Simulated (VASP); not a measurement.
# A VASP study of LaAsRuO (LDA): structure first, properties next, part 7 of 8

Wanted: the relaxed cell of LaAsRuO and its properties. The start is a computed cell from the Materials Project.

VASP 6.6.1; LDA, no spin polarisation; plane waves and PAW (La, As, Ru_pv, O).

Still holding for the runs below: This run has no spin polarisation, although Ru can carry a moment. The k-mesh is coarse for a metal.

So far. Step 8 (Field gradients at the nuclei (LDA)): The largest gradient, -421.60 V/Å², sits on As3 and like sites; times the quadrupole moment of a nucleus that has one, it gives the coupling that NMR and NQR see. Step 9 (Volume scan with LDA, volume scale 0.94): The pressure here is 7.46 GPa.

## (10) Volume scan with LDA, volume scale 0.96

The input, INCAR:

```
SYSTEM = LaAsRuO
PREC = Accurate
ENCUT = 520
EDIFF = 1E-06
NELM = 100
ISMEAR = 0
SIGMA = 0.05
LREAL = .FALSE.
ALGO = Normal
GGA = CA
NBANDS = 44
LASPH = .TRUE.
LORBIT = 11
LWAVE = .FALSE.
LCHARG = .FALSE.
KPAR = 4
ISIF = 2
```

The input, POSCAR:

```
LaAsRuO
1.0
    4.0253688525      0.0000000000      0.0000000000
    0.0000000000      4.0253688525      0.0000000000
    0.0000000000      0.0000000000      8.5947982483
La As Ru O
2 2 2 2
Direct
    0.0000000000      0.5000000000      0.7903688671
    0.5000000000      0.0000000000      0.2096311329
    0.0000000000      0.5000000000      0.4321408285
    0.5000000000      0.0000000000      0.5678591715
    0.0000000000      0.0000000000      0.0000000000
    0.5000000000      0.5000000000      0.0000000000
    0.0000000000      0.0000000000      0.5000000000
    0.5000000000      0.5000000000      0.5000000000
```

The input, KPOINTS:

```
Automatic mesh
0
Gamma
6 6 3
0 0 0
```

PAW data sets: La, As, Ru_pv and O (LDA family, release 64).

Launch:

```bash
> mpirun -np 4 vasp_std
```

Output:

```text
[... set-up lines as in an earlier step ...]
 entering main loop
       N       E                     dE             d eps       ncg     rms          rms(c)
DAV:   1     0.938386322655E+03    0.93839E+03   -0.31448E+04  1960   0.241E+03
DAV:   2     0.140317007055E+03   -0.79807E+03   -0.76970E+03  2016   0.500E+02
DAV:   3    -0.206756342835E+02   -0.16099E+03   -0.15508E+03  2560   0.234E+02
DAV:   4    -0.570398454680E+02   -0.36364E+02   -0.35125E+02  3216   0.764E+01
DAV:   5    -0.613646951510E+02   -0.43248E+01   -0.42490E+01  3296   0.280E+01    0.166E+01
DAV:   6    -0.583595308658E+02    0.30052E+01   -0.89151E+01  2800   0.230E+01    0.147E+01
DAV:   7    -0.569879290071E+02    0.13716E+01   -0.34947E+01  2960   0.295E+01    0.777E+00
DAV:   8    -0.561835940353E+02    0.80433E+00   -0.81570E+00  3232   0.139E+01    0.354E+00
DAV:   9    -0.561484594307E+02    0.35135E-01   -0.79915E-01  2952   0.430E+00    0.112E+00
DAV:  10    -0.561260356890E+02    0.22424E-01   -0.15090E-01  3088   0.240E+00    0.312E-01
DAV:  11    -0.561268772627E+02   -0.84157E-03   -0.21730E-02  3064   0.819E-01    0.239E-01
DAV:  12    -0.561265312633E+02    0.34600E-03   -0.27019E-03  3008   0.325E-01    0.462E-02
DAV:  13    -0.561265210849E+02    0.10178E-04   -0.45017E-04  3184   0.123E-01    0.222E-02
DAV:  14    -0.561265211181E+02   -0.33291E-07   -0.43995E-05  3176   0.409E-02    0.714E-03
DAV:  15    -0.561265210974E+02    0.20742E-07   -0.22585E-06  1608   0.102E-02
   1 F= -.56126521E+02 E0= -.56122946E+02  d E =-.715048E-02
```

It took 24 s on 4 MPI ranks of Intel Xeon 6975P-C (Granite Rapids), shared host; peak memory 1.1 GiB.

Parts of OUTCAR (step 10):

```text
   ENCUT  =  520.0 eV  38.22 Ry    6.18 a.u.   7.48  7.48 15.98*2*pi/ulx,y,z

   NELECT =      72.0000    total number of electrons

 E-fermi :   8.8226

 k-point     1 :       0.0000    0.0000    0.0000
  band No.  band energies     occupation
    ...
     31       6.7225      2.00000
     32       7.7617      2.00000
     33       8.3329      2.00000
     34       8.3329      2.00000
     35       8.3721      2.00000
     36       9.1536      0.00000
     37      10.2685      0.00000
     38      10.5858      0.00000
     39      10.5858      0.00000
     40      10.9566      0.00000
    ...

  Total        4.5810162      4.5810162      3.0653431      0.0000000      0.0000000      0.0000000
  in kB       52.7017892     52.7017892     35.2648968      0.0000000      0.0000000      0.0000000
  external PRESSURE =      46.8894918 kB  Pullay stress =       0.0000000 kB

 POSITION                                       TOTAL-FORCE (eV/Angst)
 -----------------------------------------------------------------------------------
      0.00000      2.01268      6.79306         0.000000     -0.000000     -0.163148
      2.01268      0.00000      1.80174        -0.000000     -0.000000      0.163148
      0.00000      2.01268      3.71416        -0.000000     -0.000000     -0.321566
      2.01268      0.00000      4.88064        -0.000000      0.000000      0.321566
      0.00000      0.00000      0.00000        -0.000000     -0.000000      0.000000
      2.01268      2.01268      0.00000        -0.000000     -0.000000      0.000000
      0.00000      0.00000      4.29740        -0.000000     -0.000000      0.000000
      2.01268      2.01268      4.29740         0.000000      0.000000      0.000000
 -----------------------------------------------------------------------------------
    total drift:                                0.000000      0.000000      0.000000

  FREE ENERGIE OF THE ION-ELECTRON SYSTEM (eV)
  ---------------------------------------------------
  free  energy   TOTEN  =       -56.1265210974 eV

  energy  without entropy=      -56.1193706157  energy(sigma->0) =      -56.12294586

[... 5 parts as in an earlier step ...]

[... 11 further parts left out ...]
```

Numbers from this step:

- free energy (TOTEN): -56.1265 eV
- energy at zero smearing: -56.1229 eV
- Fermi energy: 8.823 eV
- pressure: 4.689 GPa

Force by atom:

```csv
atom,x (eV/Å),y (eV/Å),z (eV/Å),size
La1,0.000,0.000,-0.163,0.163
La2,0.000,0.000,0.163,0.163
As3,0.000,0.000,-0.322,0.322
As4,0.000,0.000,0.322,0.322
Ru5,0.000,0.000,0.000,0.000
Ru6,0.000,0.000,0.000,0.000
O7,0.000,0.000,0.000,0.000
O8,0.000,0.000,0.000,0.000
```

The pressure falls from 7.46 to 4.69 GPa.

The run ends at a pressure of 4.69 GPa, with forces up to 0.32 eV/Å.

## (11) Volume scan with LDA, volume scale 0.98

INCAR is that of step 10.

POSCAR: that of step 10 with these lines changed.

```diff
@@ -2,5 +2,5 @@
 1.0
-    4.0253688525      0.0000000000      0.0000000000
-    0.0000000000      4.0253688525      0.0000000000
-    0.0000000000      0.0000000000      8.5947982483
+    4.0531308943      0.0000000000      0.0000000000
+    0.0000000000      4.0531308943      0.0000000000
+    0.0000000000      0.0000000000      8.6540745921
 La As Ru O
```

KPOINTS is that of step 10.

Launch:

```bash
> mpirun -np 4 vasp_std
```

Output:

```text
[... set-up lines as in an earlier step ...]
 entering main loop
       N       E                     dE             d eps       ncg     rms          rms(c)
DAV:   1     0.964759302509E+03    0.96476E+03   -0.31188E+04  1880   0.241E+03
DAV:   2     0.144584650834E+03   -0.82017E+03   -0.79353E+03  2008   0.505E+02
DAV:   3    -0.206975047831E+02   -0.16528E+03   -0.15951E+03  2596   0.237E+02
DAV:   4    -0.569379320862E+02   -0.36240E+02   -0.34898E+02  3192   0.781E+01
[...]
DAV:  13    -0.561902045482E+02    0.31518E-05   -0.32165E-04  3264   0.917E-02    0.221E-02
DAV:  14    -0.561902036919E+02    0.85632E-06   -0.33888E-05  3168   0.397E-02    0.649E-03
DAV:  15    -0.561902035670E+02    0.12486E-06   -0.17701E-06  1536   0.102E-02
   1 F= -.56190204E+02 E0= -.56186697E+02  d E =-.701341E-02
```

Wall time 24 s (4 MPI ranks); peak memory 1.1 GiB; 74 s of CPU time.

Parts of OUTCAR (step 11):

```text
  Total        2.1926898      2.1926898      1.4728241      0.0000000      0.0000000      0.0000000
  in kB       24.7107476     24.7107476     16.5981453      0.0000000      0.0000000      0.0000000
  external PRESSURE =      22.0065468 kB  Pullay stress =       0.0000000 kB

 POSITION                                       TOTAL-FORCE (eV/Angst)
 -----------------------------------------------------------------------------------
      0.00000      2.02657      6.83991         0.000000     -0.000000     -0.086784
      2.02657      0.00000      1.81416        -0.000000     -0.000000      0.086784
      0.00000      2.02657      3.73978         0.000000     -0.000000     -0.157279
      2.02657      0.00000      4.91430         0.000000      0.000000      0.157279
      0.00000      0.00000      0.00000         0.000000      0.000000      0.000000
      2.02657      2.02657      0.00000         0.000000     -0.000000      0.000000
      0.00000      0.00000      4.32704         0.000000      0.000000      0.000000
      2.02657      2.02657      4.32704         0.000000     -0.000000      0.000000
 -----------------------------------------------------------------------------------
    total drift:                                0.000000      0.000000      0.000000

  FREE ENERGIE OF THE ION-ELECTRON SYSTEM (eV)
  ---------------------------------------------------
  free  energy   TOTEN  =       -56.1902035670 eV

  energy  without entropy=      -56.1831901535  energy(sigma->0) =      -56.18669686

[... 1 part as in an earlier step ...]

[... 2 further parts left out ...]
[key lines of the parts left out:]
E-fermi :   8.5453
```

The pressure falls from 4.69 to 2.20 GPa.

The run ends at a pressure of 2.20 GPa, with forces up to 0.16 eV/Å.

## (12) Volume scan with LDA, volume scale 1

INCAR is that of step 11.

POSCAR: that of step 11 with these lines changed.

```diff
@@ -2,5 +2,5 @@
 1.0
-    4.0531308943      0.0000000000      0.0000000000
-    0.0000000000      4.0531308943      0.0000000000
-    0.0000000000      0.0000000000      8.6540745921
+    4.0805177446      0.0000000000      0.0000000000
+    0.0000000000      4.0805177446      0.0000000000
+    0.0000000000      0.0000000000      8.7125498429
 La As Ru O
```

KPOINTS is that of step 11.

Launch:

```bash
> mpirun -np 4 vasp_std
```

Output:

```text
[... set-up lines as in an earlier step ...]
 entering main loop
       N       E                     dE             d eps       ncg     rms          rms(c)
[... 15 cycles as in an earlier step ...]
   1 F= -.56210993E+02 E0= -.56207876E+02  d E =-.623322E-02
```

Run time: 26 s. Hardware: 4 MPI ranks; peak memory 1.1 GiB.

OUTCAR, selected parts (step 12):

```text
[... 6 parts as in an earlier step ...]

[... 1 further part left out ...]
[key lines of the parts left out:]
E-fermi :   8.2777
```

The pressure falls from 2.20 to -0.06 GPa, so it vanishes between these two volumes.

## (13) Volume scan with LDA, volume scale 1.02

INCAR is that of step 12.

POSCAR: that of step 12 with these lines changed.

```diff
@@ -2,5 +2,5 @@
 1.0
-    4.0805177446      0.0000000000      0.0000000000
-    0.0000000000      4.0805177446      0.0000000000
-    0.0000000000      0.0000000000      8.7125498429
+    4.1075418285      0.0000000000      0.0000000000
+    0.0000000000      4.1075418285      0.0000000000
+    0.0000000000      0.0000000000      8.7702505300
 La As Ru O
```

KPOINTS is that of step 12.

Launch:

```bash
> mpirun -np 4 vasp_std
```

Output:

```text
[... set-up lines as in an earlier step ...]
 entering main loop
       N       E                     dE             d eps       ncg     rms          rms(c)
DAV:   1     0.962506263900E+03    0.96251E+03   -0.30909E+04  1872   0.236E+03
DAV:   2     0.147877487343E+03   -0.81463E+03   -0.78763E+03  2000   0.502E+02
DAV:   3    -0.188646434916E+02   -0.16674E+03   -0.16106E+03  2536   0.239E+02
DAV:   4    -0.569524606442E+02   -0.38088E+02   -0.36746E+02  3240   0.792E+01
[...]
DAV:  13    -0.561927583600E+02    0.14227E-04   -0.49588E-04  3168   0.118E-01    0.195E-02
DAV:  14    -0.561927598268E+02   -0.14668E-05   -0.41067E-05  3176   0.396E-02    0.870E-03
DAV:  15    -0.561927598334E+02   -0.66002E-08   -0.27710E-06  1856   0.134E-02
   1 F= -.56192760E+02 E0= -.56189978E+02  d E =-.556354E-02
```

It took 25 s on 4 MPI ranks; peak memory 1.2 GiB.

OUTCAR, selected parts (step 13):

```text
  Total       -2.1408231     -2.1408231     -1.5467237      0.0000000      0.0000000      0.0000000
  in kB      -23.1801039    -23.1801039    -16.7473980      0.0000000      0.0000000      0.0000000
  external PRESSURE =     -21.0358686 kB  Pullay stress =       0.0000000 kB

 POSITION                                       TOTAL-FORCE (eV/Angst)
 -----------------------------------------------------------------------------------
      0.00000      2.05377      6.93173         0.000000      0.000000      0.082881
      2.05377      0.00000      1.83852        -0.000000      0.000000     -0.082881
      0.00000      2.05377      3.78998        -0.000000      0.000000      0.132110
      2.05377      0.00000      4.98027        -0.000000      0.000000     -0.132110
      0.00000      0.00000      0.00000        -0.000000     -0.000000     -0.000000
      2.05377      2.05377      0.00000         0.000000      0.000000     -0.000000
      0.00000      0.00000      4.38513        -0.000000     -0.000000     -0.000000
      2.05377      2.05377      4.38513        -0.000000      0.000000     -0.000000
 -----------------------------------------------------------------------------------
    total drift:                                0.000000     -0.000000     -0.000000

  FREE ENERGIE OF THE ION-ELECTRON SYSTEM (eV)
  ---------------------------------------------------
  free  energy   TOTEN  =       -56.1927598334 eV

  energy  without entropy=      -56.1871962934  energy(sigma->0) =      -56.18997806

[... 1 part as in an earlier step ...]

[... 2 further parts left out ...]
[key lines of the parts left out:]
E-fermi :   8.0189
```

The pressure falls from -0.06 to -2.10 GPa.

The run ends at a pressure of -2.10 GPa, with forces up to 0.13 eV/Å.

## (14) Volume scan with LDA, volume scale 1.04

INCAR is that of step 13.

POSCAR: that of step 13 with these lines changed.

```diff
@@ -2,5 +2,5 @@
 1.0
-    4.1075418285      0.0000000000      0.0000000000
-    0.0000000000      4.1075418285      0.0000000000
-    0.0000000000      0.0000000000      8.7702505300
+    4.1342149254      0.0000000000      0.0000000000
+    0.0000000000      4.1342149254      0.0000000000
+    0.0000000000      0.0000000000      8.8272018046
 La As Ru O
```

KPOINTS is that of step 13.

Launch:

```bash
> mpirun -np 4 vasp_std
```

Output:

```text
[... set-up lines as in an earlier step ...]
 entering main loop
       N       E                     dE             d eps       ncg     rms          rms(c)
DAV:   1     0.937186189127E+03    0.93719E+03   -0.30938E+04  1928   0.234E+03
DAV:   2     0.138781173585E+03   -0.79841E+03   -0.77320E+03  2040   0.495E+02
DAV:   3    -0.204656444907E+02   -0.15925E+03   -0.15370E+03  2512   0.228E+02
DAV:   4    -0.564898189775E+02   -0.36024E+02   -0.34524E+02  3248   0.780E+01
[...]
DAV:  13    -0.561393566251E+02   -0.38445E-05   -0.43282E-04  3128   0.101E-01    0.191E-02
DAV:  14    -0.561393570737E+02   -0.44862E-06   -0.37621E-05  2976   0.399E-02    0.876E-03
DAV:  15    -0.561393571263E+02   -0.52602E-07   -0.28679E-06  1696   0.121E-02
   1 F= -.56139357E+02 E0= -.56136455E+02  d E =-.580378E-02
```

It took 25 s on 4 MPI ranks; peak memory 1.2 GiB; 78 s of CPU time.

OUTCAR, selected parts (step 14):

```text
  Total       -4.0917081     -4.0917081     -2.9573801      0.0000000     -0.0000000      0.0000000
  in kB      -43.4516301    -43.4516301    -31.4057065      0.0000000     -0.0000000      0.0000000
  external PRESSURE =     -39.4363222 kB  Pullay stress =       0.0000000 kB

 POSITION                                       TOTAL-FORCE (eV/Angst)
 -----------------------------------------------------------------------------------
      0.00000      2.06711      6.97675         0.000000      0.000000      0.173022
      2.06711      0.00000      1.85046        -0.000000     -0.000000     -0.173022
      0.00000      2.06711      3.81459         0.000000     -0.000000      0.259894
      2.06711      0.00000      5.01261         0.000000      0.000000     -0.259894
      0.00000      0.00000      0.00000         0.000000     -0.000000      0.000000
      2.06711      2.06711      0.00000        -0.000000      0.000000      0.000000
      0.00000      0.00000      4.41360        -0.000000      0.000000      0.000000
      2.06711      2.06711      4.41360         0.000000      0.000000      0.000000
 -----------------------------------------------------------------------------------
    total drift:                                0.000000     -0.000000     -0.000000

  FREE ENERGIE OF THE ION-ELECTRON SYSTEM (eV)
  ---------------------------------------------------
  free  energy   TOTEN  =       -56.1393571263 eV

  energy  without entropy=      -56.1335533480  energy(sigma->0) =      -56.13645524

[... 1 part as in an earlier step ...]

[... 2 further parts left out ...]
[key lines of the parts left out:]
E-fermi :   7.7687
```

The pressure falls from -2.10 to -3.94 GPa.

The run ends at a pressure of -3.94 GPa, with forces up to 0.26 eV/Å.

(Part 7 of 8 ends here.)

[Lines on the potential files, build, host, timing and source positions are cut from VASP's logs without a mark.]

[Logs are printed without paths, hosts, clocks, repeated set-up lines and the standing remarks that a program may print on its own settings, such as how far it seeks lower states.]

[Hosts, paths, dates, database ids (printed as entryN), source tags and the programs' standing remarks are cut or masked in the printed files.]

[A measured line is paired with the nearest computed mode of its activity, which favours agreement.]

[In band tables of VASP the shares of atoms and orbitals are scaled to a sum of 1 inside the atoms' spheres.]
